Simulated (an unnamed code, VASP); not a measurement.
# Mn3Si: VASP beside the unnamed code, part 2 of 2

Aim: how closely do two programs agree when they are given the same cell, functional and k mesh?  The cell comes out of the VASP series on this material, whose earlier steps may have relaxed, scaled or displaced it; both programs get it as it stands.

VASP 6.6.1 and the unnamed code.

So far: Set-up; the unnamed code: relaxation of cell and atoms, PBE.

### 3. VASP: relaxation of cell and atoms, PBE

Level of this step: PBE, spin-polarised from a ferrimagnetic start; plane waves and PAW (Mn_pv, Si) (VASP).

The same cell, functional, mesh and smearing now go to VASP, with its own data sets and cutoff.

Lines of VASP's logs that name or quote its potential files are left out.

File INCAR:

```
SYSTEM = Mn3Si
PREC = Accurate
ENCUT = 450
EDIFF = 1E-06
NELM = 100
ISMEAR = 1
SIGMA = 0.15
LREAL = .FALSE.
ALGO = Normal
GGA = PE
NBANDS = 29
ISPIN = 2
MAGMOM = 4 -4 4 0
LMAXMIX = 4
LORBIT = 11
LWAVE = .FALSE.
LCHARG = .FALSE.
KPAR = 4
IBRION = 2
NSW = 50
ISIF = 3
EDIFFG = -0.004
```

File POSCAR:

```
Mn3Si
1.0
    0.0000000000      2.8204111651      2.8204111651
    2.8204111651      0.0000000000      2.8204111651
    2.8204111651      2.8204111651      0.0000000000
Mn Si
3 1
Direct
    0.7500000000      0.7500000000      0.7500000000
    0.2500000000      0.2500000000      0.2500000000
    0.5000000000      0.5000000000      0.5000000000
    0.0000000000      0.0000000000      0.0000000000
```

File KPOINTS:

```
Automatic mesh
0
Gamma
12 12 12
0 0 0
```

The projector-augmented-wave data sets are Mn_pv and Si (PBE family, release 64).

Launch:

```console
mpirun -np 4 vasp_std
```

Numbers of over 12 decimals in the logs are rounded to 6 here.

Output:

```text
[banner, memory and clock lines left out]
running    4 mpi-ranks, on    1 nodes
 distrk:  each k-point on    1 cores,    4 groups
 distr:  one band on    1 cores,    1 groups

 POSCAR found type information on POSCAR MnSi
 POSCAR found :  2 types and       4 ions
 LDA part: xc-table for (Slater+PW92), standard interpolation
 POSCAR, INCAR and KPOINTS ok, starting setup
 FFT: planning ... GRIDC
 FFT: planning ... GRID_SOFT
 FFT: planning ... GRID
 WAVECAR not read
 entering main loop
       N       E                     dE             d eps       ncg     rms          rms(c)
DAV:   1     0.466753558778E+03    0.46675E+03   -0.22524E+04  8504   0.174E+03
DAV:   2    -0.802143552274E+01   -0.47477E+03   -0.46014E+03  8372   0.515E+02
DAV:   3    -0.347987319069E+02   -0.26777E+02   -0.25822E+02  9154   0.138E+02
DAV:   4    -0.353800806187E+02   -0.58135E+00   -0.57885E+00  9485   0.204E+01
DAV:   5    -0.353932955899E+02   -0.13215E-01   -0.13214E-01  9372   0.325E+00    0.311E+01
DAV:   6    -0.362564625288E+02   -0.86317E+00   -0.54150E+01  9440   0.642E+01    0.278E+01
DAV:   7    -0.394259131606E+02   -0.31695E+01   -0.53971E+01 10254   0.791E+01    0.323E+01
DAV:   8    -0.336341258757E+02    0.57918E+01   -0.23868E+01  9918   0.419E+01    0.665E+00
DAV:   9    -0.340085109299E+02   -0.37439E+00   -0.26128E+00  9645   0.190E+01    0.113E+01
DAV:  10    -0.335934250467E+02    0.41509E+00   -0.13015E+00  9952   0.133E+01    0.298E+00
DAV:  11    -0.335945496802E+02   -0.11246E-02   -0.27614E-01  8938   0.466E+00    0.198E+00
DAV:  12    -0.336161113386E+02   -0.21562E-01   -0.64952E-02 10187   0.195E+00    0.138E+00
DAV:  13    -0.336373001215E+02   -0.21189E-01   -0.38609E-02 10592   0.141E+00    0.127E+00
DAV:  14    -0.336612979881E+02   -0.23998E-01   -0.46026E-02 10932   0.146E+00    0.111E+00
DAV:  15    -0.336767224059E+02   -0.15424E-01   -0.20097E-01 10749   0.342E+00    0.135E+00
DAV:  16    -0.336775592045E+02   -0.83680E-03   -0.66647E-02  9824   0.246E+00    0.801E-01
DAV:  17    -0.336845317510E+02   -0.69725E-02   -0.44766E-02 10285   0.183E+00    0.335E-01
DAV:  18    -0.336852160393E+02   -0.68429E-03   -0.25370E-03  8795   0.489E-01    0.947E-02
DAV:  19    -0.336852450565E+02   -0.29017E-04   -0.18752E-04  9927   0.149E-01    0.299E-02
DAV:  20    -0.336852474697E+02   -0.24132E-05   -0.26072E-05  8950   0.429E-02    0.184E-02
DAV:  21    -0.336852383853E+02    0.90844E-05   -0.59279E-05  9075   0.744E-02    0.341E-02
DAV:  22    -0.336852488780E+02   -0.10493E-04   -0.31502E-05  9289   0.495E-02    0.440E-03
DAV:  23    -0.336852489917E+02   -0.11372E-06   -0.68164E-07  4191   0.695E-03
   1 F= -.33685249E+02 E0= -.33686002E+02  d E =-.336852E+02  mag=     1.0089
 curvature:   0.00 expect dE= 0.000E+00 dE for cont linesearch  0.000E+00
 trial: gam= 0.00000 g(F)=  0.435E-45 g(S)=  0.279E-03 ort = 0.000E+00 (trialstep = 0.100E+01)
 search vector abs. value=  0.279E-03
 bond charge predicted
       N       E                     dE             d eps       ncg     rms          rms(c)
DAV:   1    -0.336949124193E+02   -0.96635E-02   -0.14510E-01  8528   0.438E+00    0.912E-01
DAV:   2    -0.336876568745E+02    0.72555E-02   -0.90418E-02  8774   0.285E+00    0.546E-01
DAV:   3    -0.336881567140E+02   -0.49984E-03   -0.23744E-02  9419   0.155E+00    0.715E-01
DAV:   4    -0.336853234571E+02    0.28333E-02   -0.85670E-03  9592   0.102E+00    0.123E-01
DAV:   5    -0.336852716402E+02    0.51817E-04   -0.38064E-04  8720   0.127E-01    0.712E-02
DAV:   6    -0.336853141111E+02   -0.42471E-04   -0.42079E-04 10373   0.286E-01    0.128E-01
DAV:   7    -0.336852357968E+02    0.78314E-04   -0.28997E-04 10362   0.246E-01    0.167E-02
DAV:   8    -0.336852349602E+02    0.83662E-06   -0.73113E-06  7518   0.243E-02
   2 F= -.33685235E+02 E0= -.33685918E+02  d E =0.140315E-04  mag=     1.0095
 trial-energy change:    0.000014  1 .order    0.000066   -0.000279    0.000410
 step:   0.5170(harm=  0.4046)  dis= 0.00000  next Energy=   -33.685328 (dE=-0.793E-04)
 bond charge predicted
       N       E                     dE             d eps       ncg     rms          rms(c)
DAV:   1    -0.336875909125E+02   -0.23551E-02   -0.33568E-02  8531   0.211E+00    0.439E-01
DAV:   2    -0.336858922579E+02    0.16987E-02   -0.21311E-02  8774   0.138E+00    0.268E-01
DAV:   3    -0.336860572776E+02   -0.16502E-03   -0.59259E-03  9485   0.773E-01    0.371E-01
DAV:   4    -0.336853321775E+02    0.72510E-03   -0.22484E-03  9644   0.512E-01    0.589E-02
DAV:   5    -0.336853228075E+02    0.93700E-05   -0.98197E-05  8499   0.789E-02    0.385E-02
DAV:   6    -0.336853441736E+02   -0.21366E-04   -0.16796E-04 10529   0.187E-01    0.792E-02
DAV:   7    -0.336853139931E+02    0.30180E-04   -0.10562E-04 10504   0.148E-01    0.766E-03
DAV:   8    -0.336853144686E+02   -0.47545E-06   -0.25044E-06  6954   0.133E-02
   3 F= -.33685314E+02 E0= -.33686031E+02  d E =-.654769E-04  mag=     1.0091
 curvature:  -0.20 expect dE=-0.457E-06 dE for cont linesearch -0.457E-06
 trial: gam=-0.08327 g(F)=  0.176E-45 g(S)=  0.234E-05 ort = 0.256E-04 (trialstep = 0.903E+00)
 search vector abs. value=  0.198E-07
 reached required accuracy - stopping structural energy minimisation
```

OUTCAR, selected parts (step 3):

```text
ion  position               nearest neighbor table
   1  0.750  0.750  0.750-   3 2.44   4 2.44   3 2.44   3 2.44   3 2.44   4 2.44   4 2.44   4 2.44
                             2 2.82   2 2.82   2 2.82   2 2.82   2 2.82   2 2.82
   2  0.250  0.250  0.250-   3 2.44   4 2.44   4 2.44   4 2.44   4 2.44   3 2.44   3 2.44   3 2.44
                             1 2.82   1 2.82   1 2.82   1 2.82   1 2.82   1 2.82
   3  0.500  0.500  0.500-   1 2.44   2 2.44   2 2.44   2 2.44   2 2.44   1 2.44   1 2.44   1 2.44
                             4 2.82   4 2.82   4 2.82   4 2.82   4 2.82   4 2.82
   4  0.000  0.000  0.000-   1 2.44   2 2.44   1 2.44   1 2.44   1 2.44   2 2.44   2 2.44   2 2.44
                             3 2.82   3 2.82   3 2.82   3 2.82   3 2.82   3 2.82

  LATTYP: Found a face centered cubic cell.
 ALAT       =     5.6408223302

 Subroutine GETGRP returns: Found 48 space group operations
 (whereof 48 operations were pure point group operations)

The static configuration has the point symmetry O_h .

 Found     72 irreducible k-points:

   k-points           NKPTS =     72   k-points in BZ     NKDIM =     72   number of bands    NBANDS=     29

   dimension x,y,z NGX =    28 NGY =   28 NGZ =   28
   dimension x,y,z NGXF=    56 NGYF=   56 NGZF=   56

   ENCUT  =  450.0 eV  33.07 Ry    5.75 a.u.   6.90  6.90  6.90*2*pi/ulx,y,z

   NELECT =      43.0000    total number of electrons

 k-points in reciprocal lattice and weights: Automatic mesh
   0.00000000  0.00000000  0.00000000       0.001
   0.08333333  0.00000000  0.00000000       0.005
   0.16666667  0.00000000  0.00000000       0.005
   0.25000000  0.00000000  0.00000000       0.005
   0.33333333  0.00000000  0.00000000       0.005
   0.41666667  0.00000000  0.00000000       0.005
   0.50000000  0.00000000  0.00000000       0.002
   0.08333333  0.08333333  0.00000000       0.003
   0.16666667  0.08333333  0.00000000       0.014
[...]
-0.33333333  0.50000000  0.16666667       0.007
  -0.25000000  0.50000000  0.25000000       0.003

 average (electrostatic) potential at core
       1 -63.6718       2 -63.6717       3 -63.8235       4 -78.2332

 E-fermi :  10.8669

 spin component 1
 k-point     1 :       0.0000    0.0000    0.0000
  band No.  band energies     occupation
    ...
     16       8.2283      1.00000
     17       8.2283      1.00000
     18       8.2283      1.00000
     19      10.8385      0.65717
     20      10.8385      0.65717
     21      11.6536     -0.00000
     22      11.6536     -0.00000
     23      11.6536     -0.00000
     24      12.2353     -0.00000
     25      12.2353     -0.00000
    ...

 k-point     2 :       0.0833    0.0000    0.0000
  band No.  band energies     occupation
    ...
     16       8.1960      1.00000
     17       8.2231      1.00000
     18       8.2231      1.00000
     19      10.8227      0.73770
     20      10.8227      0.73770
     21      11.5176     -0.00000
     22      11.5651     -0.00000
     23      11.5651     -0.00000
     24      12.2225     -0.00000
     25      12.2225     -0.00000
    ...

 k-point     3 :       0.1667    0.0000    0.0000
  band No.  band energies     occupation
    ...
     16       8.0950      1.00000
     17       8.2197      1.00000
     18       8.2197      1.00000
     19      10.7755      0.92398
     20      10.7755      0.92398
     21      11.2384     -0.00128
     22      11.3485     -0.00003
     23      11.3485     -0.00003
     24      12.1542     -0.00000
     25      12.1542     -0.00000
    ...

 k-point     4 :       0.2500    0.0000    0.0000
  band No.  band energies     occupation
    ...
     16       8.0417      1.00000
     17       8.3249      1.00000
     18       8.3249      1.00000
     19      10.6877      1.03531
     20      10.6877      1.03531
     21      10.9963     -0.00448
     22      11.0965     -0.02625
     23      11.0965     -0.02625
     24      12.0014     -0.00000
     25      12.0014     -0.00000
    ...

 k-point     5 :       0.3333    0.0000    0.0000
  band No.  band energies     occupation
    ...
     17       8.7175      1.00000
     18       8.7175      1.00000
     19      10.5426      1.00458
     20      10.5426      1.00458
     21      10.7902      0.87616
     22      10.8988      0.32408
     23      10.8988      0.32408
     24      11.7822     -0.00000
     25      11.7822     -0.00000
     26      12.5197     -0.00000
    ...

 k-point     6 :       0.4167    0.0000    0.0000
  band No.  band energies     occupation
    ...
     19      10.4030      1.00006
     20      10.4030      1.00006
     21      10.5206      1.00261
     22      10.7600      0.96414
     23      10.7600      0.96414
     24      11.5724     -0.00000
     25      11.5724     -0.00000
     26      11.9177     -0.00000
     27      15.5935      0.00000
     28      15.5935      0.00000
    ...

  Total       -0.0080484     -0.0080484     -0.0080484      0.0000000      0.0000000      0.0000000
  in kB       -0.2878489     -0.2878489     -0.2878489      0.0000000      0.0000000      0.0000000
  external PRESSURE =      -0.2878489 kB  Pullay stress =       0.0000000 kB

  energy-cutoff  :      450.00
  volume of cell :       44.80
      direct lattice vectors                 reciprocal lattice vectors
     0.000000000  2.818867004  2.818867004    -0.177376229  0.177376229  0.177376229
     2.818867004  0.000000000  2.818867004     0.177376229 -0.177376229  0.177376229
     2.818867004  2.818867004  0.000000000     0.177376229  0.177376229 -0.177376229

 POSITION                                       TOTAL-FORCE (eV/Angst)
 -----------------------------------------------------------------------------------
      4.22830      4.22830      4.22830         0.000000     -0.000000     -0.000000
      1.40943      1.40943      1.40943         0.000000      0.000000      0.000000
      2.81887      2.81887      2.81887        -0.000000      0.000000     -0.000000
      0.00000      0.00000      0.00000         0.000000      0.000000     -0.000000
 -----------------------------------------------------------------------------------
    total drift:                               -0.000000     -0.000000     -0.000000

  FREE ENERGIE OF THE ION-ELECTRON SYSTEM (eV)
  ---------------------------------------------------
  free  energy   TOTEN  =       -33.6853144686 eV

  energy  without entropy=      -33.6874628561  energy(sigma->0) =      -33.68603060

 reached required accuracy - stopping structural energy minimisation

 total charge
# of ion       s       p       d       tot
------------------------------------------
    1        0.348   6.377   5.259  11.984
    2        0.348   6.377   5.259  11.984
    3        0.387   6.374   5.114  11.874
    4        0.724   0.920   0.000   1.644
--------------------------------------------------
tot          1.806  20.048  15.633  37.487

 magnetization (x)
# of ion       s       p       d       tot
------------------------------------------
    1       -0.008  -0.017  -0.775  -0.799
    2       -0.008  -0.017  -0.775  -0.799
    3        0.026   0.028   2.480   2.534
    4        0.022   0.023   0.000   0.045
--------------------------------------------------
tot          0.032   0.017   0.931   0.981

[... 6 further parts left out ...]
```

### 4. Comparison

Known differences besides the PAW data sets themselves: both relaxations stop at a tolerance, which leaves soft axes loose, and VASP keeps its plane-wave basis; the data sets hold 49 valence electrons in the unnamed code (default PAW (the set named soft_2) files) and 43 in VASP; the cutoff is 420 eV in the unnamed code and 450 eV in VASP; VASP leaves aspherical gradient terms in its spheres out (LASPH is not set), the unnamed code keeps them; the unnamed code adds a Pulay correction to the stress that steers its cell, VASP none; site moments are counted in spheres of each program's own size. Total energies have different zeros and are not compared.

The two programs side by side:

| quantity | unnamed code | VASP | difference |
| --- | --- | --- | --- |
| volume (Å³) | 44.93 | 44.80 | +0.30 % |
| edge a after relaxation, in the typed setting (Å) | 3.990 | 3.986 | +0.10 % |
| total moment (μB) | 1.01 | 1.01 | 0.00 |
| moment on Mn3 (μB) | 2.45 | 2.53 | -0.09 |
| moment on Mn1 (μB) | -0.76 | -0.80 | +0.04 |
| moment on Mn2 (μB) | -0.76 | -0.80 | +0.04 |

The walks stopped with 0.00 GPa left in the unnamed code and -0.03 GPa in VASP; each walk ends within a tolerance, so the volume difference is uncertain by about these residues over the bulk modulus, most in soft cells.

### 5. Outcome

```yaml
difference_in_volume_relaxation_of_cell_and_atoms_pbe: 0.30 %
```

**Reading.** The difference in volume is 0.30 % (relaxation of cell and atoms, PBE), within the 1.2 % picked in this series as the mark of a large difference, as far as the stopping tolerances let one tell. How closely two codes agree says nothing of how well the functional describes the real material.

[Lines on the potential files, build, host, timing and source positions are cut from VASP's logs without a mark.]

[Logs are printed without paths, hosts, clocks, repeated set-up lines and the standing remarks that a program may print on its own settings, such as how far it seeks lower states.]

[Hosts, paths, dates, database ids (printed as entryN), source tags and the programs' standing remarks are cut or masked in the printed files.]
